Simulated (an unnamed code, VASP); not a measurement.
# HfS2 in two plane-wave programs, part 2 of 2

Aim: how closely do two programs agree when they are given the same cell, functional and k mesh? The cell is taken from a series of runs on this material, whose earlier steps may have relaxed, scaled, displaced or heated it; both programs get it as it stands.

VASP 6.6.1 and the unnamed code.

So far: Set-up; VASP: zone-centre phonons, PBE with D3(BJ).

### 3. The unnamed code: zone-centre phonons, PBE with D3(BJ)

Level of this step: the unnamed code beside VASP: Kohn-Sham DFT, plane waves, PBE with D3(BJ) (unnamed code).

The unnamed code runs on its PAW soft_1 files.

The same cell, functional and mesh now go to the unnamed code, which takes its cutoff from its data sets.

Input file input.yaml:

```yaml
crystal:
  lattice:
    - [3.569620075, 0.0, 0.0]
    - [-1.7848100375, 3.0913816668, 0.0]
    - [0.0, 0.0, 5.7886234231]
  atoms:
    - { symbol: S, position: [0.6666666667, 0.3333333333, 0.7455848242] }
    - { symbol: S, position: [0.3333333333, 0.6666666667, 0.2544151758] }
    - { symbol: Hf, position: [0.0, 0.0, 0.0] }
kpoints:
  mp_grid: { grid: [12, 12, 8] }
hamiltonian:
  xc: pbe
  dispersion: d3bj
  pseudopotentials: { kind: paw, paw: { folder: soft_1 } }
scf:
  occupations: { method: fixed }
output:
  eigenvalues: true
phonons:
  method: dfpt
  dielectric: true
  rigid_motions: translations
```

The run is started by

```bash
dft run input.yaml --threads 4 --pin off --max-ram 10240MiB --backend cpu --events-out ev --progress --plain --runs-dir out
```

Numbers of over 12 decimals in the logs are rounded to 6 here.

What it wrote:

```text
Engine: dft, aarch64-unknown-linux-gnu
Pseudopotentials: kind: paw
Pseudopotential: S, paw, valence charge 6, recommended cutoff 420 eV (normal), soft_1/S.paw
Pseudopotential: Hf, paw, valence charge 26, recommended cutoff 420 eV (normal), soft_1/Hf.paw
Functional definition: PBE
  parameter kappa = 0.804
  parameter beta = 0.066725
  exchange = pbe_x(kappa = kappa, mu = beta*pi^2/3)
  correlation = pbe_c(beta = beta)
Crystal: 3 atoms, lattice volume = 63.878 Å³
Basis set: ecut = 420 eV, 1237 PW (Γ), exchange–correlation on 48×48×80 points (8 copies of the dense FFT grid, shifted against one another)
Bands: 23, of which v1, the nominal top of the filled ones, is band 19 counted from 1 (18 counted from 0)
Symmetry: 12 space group operations
k-points: 320 of 1152 (irreducible under 2 space group operations, time reversal used)
Non-local potential: S, projectors of the file, l = 0: 2, l = 1: 2, l = 2: 1
Non-local potential: Hf, projectors of the file, l = 0: 3, l = 1: 2, l = 2: 2, l = 3: 3
PAW form: soft (Blöchl's): semilocal exchange-correlation on the pseudo side does not see the compensation charge
PAW one-centre angular grid: S, 110 points (default); XC on 64 Gauss nodes
PAW one-centre angular grid: Hf, 590 points (default); XC on 64 Gauss nodes
Initial density: superposition of atomic densities (chi_scale 0.1, normalization cell, long waves kept (reshape's long-wave potential 0.07 eV rms))
Initial wavefunctions: pseudopotential atomic-orbital guess
Functional: x = pbe(κ = 0.804, μ = 0.219515), c = pbe(β = 0.066725)
SCF iter   1: F=—  HF=-17533.730552 eV  |F-HF|=—  |Δ(HF+E_count)|=         —  Δρ=6.41e-2  dr2=8.20e0  ethr=3.10e-3  ⟨swp⟩=4.6  Hψ=29083  notcnv=0  defer=605
preconditioner: auto → Resta (q_TF=auto, 2.502 Å⁻¹)  ε∞=5.2  [insulator: Δε(μ)=0.166 eV  Ē_g=12.425 eV  n_scr=22 (ndim 8)  ℏωp=25.4 eV  f_vac=0.014  ε∞_Penn≈5.2]
SCF iter   2: F=—  HF=-17532.208317 eV  |F-HF|=—  |Δ(HF+E_count)|=    1.52e0  Δρ=2.49e-2  dr2=6.64e-1  ethr=3.10e-3  ⟨swp⟩=3.1  Hψ=16528  notcnv=0  defer=562
SCF iter   3: F=—  HF=-17532.026385 eV  |F-HF|=—  |Δ(HF+E_count)|=   1.82e-1  Δρ=1.26e-2  dr2=1.48e-1  ethr=1.75e-3  ⟨swp⟩=2.0  Hψ=12801  notcnv=0  defer=610
SCF iter   4: F=—  HF=-17531.997584 eV  |F-HF|=—  |Δ(HF+E_count)|=   2.88e-2  Δρ=6.00e-3  dr2=2.36e-2  ethr=3.89e-4  ⟨swp⟩=2.1  Hψ=14127  notcnv=0  defer=611
SCF iter   5: F=—  HF=-17531.998563 eV  |F-HF|=—  |Δ(HF+E_count)|=   9.78e-4  Δρ=2.05e-3  dr2=2.71e-3  ethr=6.22e-5  ⟨swp⟩=2.0  Hψ=12689  notcnv=0  defer=630
SCF iter   6: F=—  HF=-17532.000061 eV  |F-HF|=—  |Δ(HF+E_count)|=   1.50e-3  Δρ=4.56e-4  dr2=1.62e-4  ethr=7.14e-6  ⟨swp⟩=2.0  Hψ=12805  notcnv=0  defer=635
SCF iter   7: F=—  HF=-17532.000339 eV  |F-HF|=—  |Δ(HF+E_count)|=   2.78e-4  Δρ=1.20e-4  dr2=1.69e-5  ethr=4.25e-7  ⟨swp⟩=2.0  Hψ=13650  notcnv=0  defer=502
SCF iter   8: F=—  HF=-17532.000369 eV  |F-HF|=—  |Δ(HF+E_count)|=   2.99e-5  Δρ=3.10e-5  dr2=6.53e-7  ethr=4.43e-8  ⟨swp⟩=2.0  Hψ=12162  notcnv=0  defer=289
SCF iter   9: F=—  HF=-17532.000371 eV  |F-HF|=—  |Δ(HF+E_count)|=   1.60e-6  Δρ=9.24e-6  dr2=7.31e-8  ethr=1.72e-9  ⟨swp⟩=2.0  Hψ=13368  notcnv=0  defer=79
SCF iter  10: F=—  HF=-17532.000371 eV  |F-HF|=—  |Δ(HF+E_count)|=   1.61e-7  Δρ=2.52e-6  dr2=6.43e-9  ethr=1.92e-10  ⟨swp⟩=2.0  Hψ=12252  notcnv=0  defer=80
SCF iter  11: F=—  HF=-17532.000371 eV  |F-HF|=—  |Δ(HF+E_count)|=   6.66e-9  Δρ=1.09e-6  dr2=1.58e-9  ethr=1.69e-11  ⟨swp⟩=2.0  Hψ=12193  notcnv=0  defer=80
SCF iter  12: F=-17532.000371 eV  HF=-17532.000371 eV  |F-HF|=7.28e-12  |Δ(HF+E_count)|=  2.84e-10  Δρ=2.47e-7  dr2=4.73e-11  ethr=1.00e-12  ⟨swp⟩=10.3  Hψ=55637  notcnv=0
SCF 1 converged in 12 iterations: F = -17532.000371 eV  dr2 = 4.73e-11
  greatest PAW one-centre occupation: 0.999 electrons in one spin orbital (limit 2), on the Hf atom at site 2 (counted from 0), in its partial waves of l = 0
DFPT response loops at Γ: preconditioner auto → Resta (q_TF=auto, 2.502 Å⁻¹)  ε∞=8.7 (no band partly filled); β = 1.00, the filter's whole step (`scf.mixing.beta` (0.50) is not read by the response loops at its default; to damp them type it under 1.00, their step now; it binds the ground state too); Broyden in place of MSR1
── the response to a field inside a basis, on 12×12×8 k-points: an SCF that follows is theirs, and a resumed run solves both again ──
Bands: 20, of which v1, the nominal top of the filled ones, is band 19 counted from 1 (18 counted from 0)
k-points: 312 of 1152 (irreducible under 4 space group operations)
Initial density: handed on by an earlier stage of this run
Initial wavefunctions: pseudopotential atomic-orbital guess (no wavefunctions were taken with the density)
Eigensolver: Dense (312 Hₖ)
SCF iter   1: F=—  HF=-17531.995992 eV  |F-HF|=—  |Δ(HF+E_count)|=         —  Δρ=1.04e-4  dr2=1.24e-6  ethr=1.00e-1
preconditioner: auto → Resta (q_TF=auto, 2.502 Å⁻¹)  ε∞=7.5  [insulator: Δε(μ)=0.877 eV  Ē_g=9.993 eV  n_scr=22 (ndim 8)  ℏωp=25.4 eV  f_vac=0.039  ε∞_Penn≈7.5]
SCF iter   2: F=—  HF=-17531.995992 eV  |F-HF|=—  |Δ(HF+E_count)|=   8.08e-7  Δρ=7.10e-5  dr2=1.62e-6  ethr=3.27e-9
SCF iter   3: F=—  HF=-17531.995992 eV  |F-HF|=—  |Δ(HF+E_count)|=   1.95e-7  Δρ=3.61e-5  dr2=2.25e-7  ethr=3.27e-9
SCF iter   4: F=-17531.995992 eV  HF=-17531.995992 eV  |F-HF|=3.18e-8  |Δ(HF+E_count)|=   2.00e-7  Δρ=1.52e-5  dr2=5.20e-8  ethr=5.93e-10
SCF 1 converged in 4 iterations: F = -17531.995992 eV  dr2 = 5.20e-8
DFPT response loops at Γ: preconditioner auto → Resta (q_TF=auto, 2.502 Å⁻¹)  ε∞=8.3 (no band partly filled); β = 1.00, the filter's whole step (`scf.mixing.beta` (0.50) is not read by the response loops at its default; to damp them type it under 1.00, their step now; it binds the ground state too); Broyden in place of MSR1
SCF converged after 12 iterations
Free energy (F): -17532.000371 eV
Harris-Foulkes:  -17532.000371 eV  (|F-HF|=7.28e-12)
Internal energy: -17532.000371 eV  (E = F + TS)
E sigma→0 (E₀):  -17532.000371 eV
Fermi energy:    9.265143 eV
--- Per-component energies (eV) ---
  E_band       = -203.649552
  E_kinetic    = 617.983529
  E_local      = -9277.702656  (includes V_loc(G=0)·N_el)
  E_nonlocal   = 130.214726
  E_hartree    = 4412.898026
  E_xc         = -444.599245
  E_vxc        = -420.524350  (∫ρ·V_xc dr)
  E_paw        = -8915.090320  (= ΣΔE_a)
  E_vpaw       = -79.417430  (= ΣTr[D̂ρ^β])
  E_aug_tail   = 0.000080  (compensation charges beyond the density's cutoff)
  E_ewald      = -4054.663517
  E_disp       = -1.040994  (pairwise vdW)
  E_smearing   = -0.000000  (= −TS)
  E_closure    = 0.000000  (closes the sum)
  Σ components = -17532.000371   (vs F -17532.000371, Δ=0.00e0)
--- Band table (eV; the first three rows and the last of 320) ---
  k-point 0: bands = [... 15 lower, 6.4500, 9.1797, 9.1797, 9.2651, 11.1860, 11.1860, 11.6240, 14.4544]
  k-point 1: bands = [... 15 lower, 6.4579, 8.9505, 9.1522, 9.1522, 11.1779, 11.1779, 11.7377, 14.5277]
  k-point 2: bands = [... 15 lower, 6.4774, 8.2507, 9.0869, 9.0869, 11.1583, 11.1583, 11.9049, 14.7134]
  k-point 319: bands = [... 15 lower, 6.4450, 6.7206, 7.2383, 7.7169, 11.7081, 11.8445, 13.4764, 14.6159]
--- Phonons (Γ-DFPT): 4 representative perturbations + reference, on 320 of 1152 k-points (Σ response iterations 15) ---
  k mesh reduced under 2 symmetry operations, with k and −k counted as one. Each operation leaves every solved perturbation unchanged. A smaller set is not considered because the run solves the response to a homogeneous field
  ASR residual: 1.344e-4 → 0.000e0 eV/Å²; symmetrization residual: 7.318e-5 eV/Å²
  pairwise dispersion correction: d3bj (s6 = 1.0, s8 = 0.7875, a1 = 0.4289, a2_bohr = 4.4407), with the weights of each atom's references fixed at the reference crystal's, and the forces and stress that the weights' published response gives there kept as a pressure on the atom's counted neighbours (hamiltonian.dispersion)
  ASR residual per site (eV/Å²): 3.72e-5 3.72e-5 1.34e-4
  Γ frequencies (cm⁻¹): 0.00 0.00 0.00 152.76 152.76 257.58 257.58 311.58 336.30
  ε∞ (high-frequency dielectric tensor):
       11.054493     0.000000     0.000000
       -0.000000    11.054493     0.000000
        0.000000     0.000000     6.054801
  ε⁰ (static dielectric tensor: ions relaxed, cell fixed):
       42.649915    -0.000000     0.000000
       -0.000000    42.649915     0.000000
        0.000000     0.000000     6.748355
  ε⁰ − ε∞ (ionic part):
       31.595422    -0.000000     0.000000
       -0.000000    31.595422    -0.000000
        0.000000    -0.000000     0.693554
  softest optical mode at Γ: 152.76 cm⁻¹; the repairs (sum rule, projections) moved no ω² at Γ by more than (2.43 cm⁻¹)²
  Born effective charges Z* (e; rows j = field, columns β = displacement):
    site 0:
        -3.35967    0.00000   -0.00000
         0.00000   -3.35967   -0.00000
         0.00000    0.00000   -1.01530
    site 1:
        -3.35967    0.00000   -0.00000
         0.00000   -3.35967   -0.00000
        -0.00000   -0.00000   -1.01530
    site 2:
         6.71933   -0.00000   -0.00000
        -0.00000    6.71933    0.00000
         0.00000    0.00000    2.03060
  Z* charge neutrality: 4.603e-3 e pre-enforcement
  solved inside a basis spanned on kpoints, on 12×12×8 k-points, its susceptibility summed on 16×16×8: ε∞ is read to err by 4.6e-2, Z* by 5.7e-2 e (field_mesh: kpoints solves on kpoints); Z* is corrected for what the basis lacks
  optical modes at Γ without the LO–TO term, one row a degenerate level:
      ω (cm⁻¹)  modes    IR ((D/Å)²/amu)
        152.76      2            44.1620
        257.58      2             0.0000
        311.58      1             2.0166
        336.30      1             0.0000
  optical modes at Γ + LO–TO along q̂ = [1.0000, 0.0000, 0.0000]:
      ω (cm⁻¹)  modes    IR ((D/Å)²/amu)
        152.76      1            22.0810
        257.58      2             0.0000
[...]
optical modes at Γ + LO–TO along q̂ = [0.0000, 1.0000, 0.0000]:
      ω (cm⁻¹)  modes    IR ((D/Å)²/amu)
[...]
257.58      2             0.0000
        300.05      1            22.0810
        311.58      1             2.0166
        336.30      1             0.0000
  optical modes at Γ + LO–TO along q̂ = [0.0000, 0.0000, 1.0000]:
      ω (cm⁻¹)  modes    IR ((D/Å)²/amu)
        152.76      2            44.1620
        257.58      2             0.0000
        328.94      1             2.0166
        336.30      1             0.0000
```

The job ended after 2 min (4 threads of Arm Neoverse V2, shared host; peak memory 2 GiB).

In the SCF lines HF is the Harris–Foulkes energy and dr2 the Hartree energy of the density residual, in eV; the loop may stop once dr2 is under the threshold and the program's other checks hold. Hψ counts applications of the Hamiltonian.

### 4. Side by side

Known differences besides the potentials themselves: fixed occupations in the unnamed code, narrow Gaussian smearing in VASP; the data sets hold 38 valence electrons in the unnamed code (on its PAW soft_1 files) and 22 in VASP; the cutoff is 420 eV in the unnamed code and 500 eV in VASP; the unnamed code takes the dispersion share of the force constants at frozen C6 weights, VASP differentiates the full forces; VASP uses finite displacements, the unnamed code perturbation theory. Total energies have different zeros and are not compared.

Both answers:

```
                  quantity  unnamed  VASP  difference
optical mode 1 to 2 (cm⁻¹)   152.8  150.9     +1.25 %
optical mode 3 to 4 (cm⁻¹)   257.6  256.7     +0.34 %
     optical mode 5 (cm⁻¹)   311.6  312.0     -0.14 %
     optical mode 6 (cm⁻¹)   336.3  336.5     -0.05 %
```

Modes are paired by rising frequency, not by their patterns, so a pair may set unlike modes beside each other; they are those without the splitting of longitudinal modes.

### 5. What came out

```
r.m.s. difference of the optical zone-centre modes, each program's sorted by frequency (zone-centre phonons, PBE with D3(BJ)) : 1.2 cm⁻¹
difference in optical mode 1 to 2 (zone-centre phonons, PBE with D3(BJ))                                                      : +1.2 %
```

What this shows: The r.m.s. difference of the optical zone-centre modes, each program's sorted by frequency is 1.2 cm⁻¹ (zone-centre phonons, PBE with D3(BJ)). The data sets hold unlike numbers of valence electrons (38 in the unnamed code and 22 in VASP), so part of the differences may come from the potentials. Among the rows given in per cent, the largest difference of the zone-centre phonons, PBE with D3(BJ) pair is in optical mode 1 to 2, +1.2 %. Such differences can come from data sets, numerical settings and the points named under the comparisons, not from the functional's error against experiment.

[Lines on the potential files, build, host, timing and source positions are cut from VASP's logs without a mark.]

[Logs are printed without paths, hosts, clocks, repeated set-up lines and the standing remarks that a program may print on its own settings, such as how far it seeks lower states.]

[Hosts, paths, dates, database ids (printed as entryN), source tags and the programs' standing remarks are cut or masked in the printed files.]

[VASP runs that did not converge can be left out without a line of their own.]
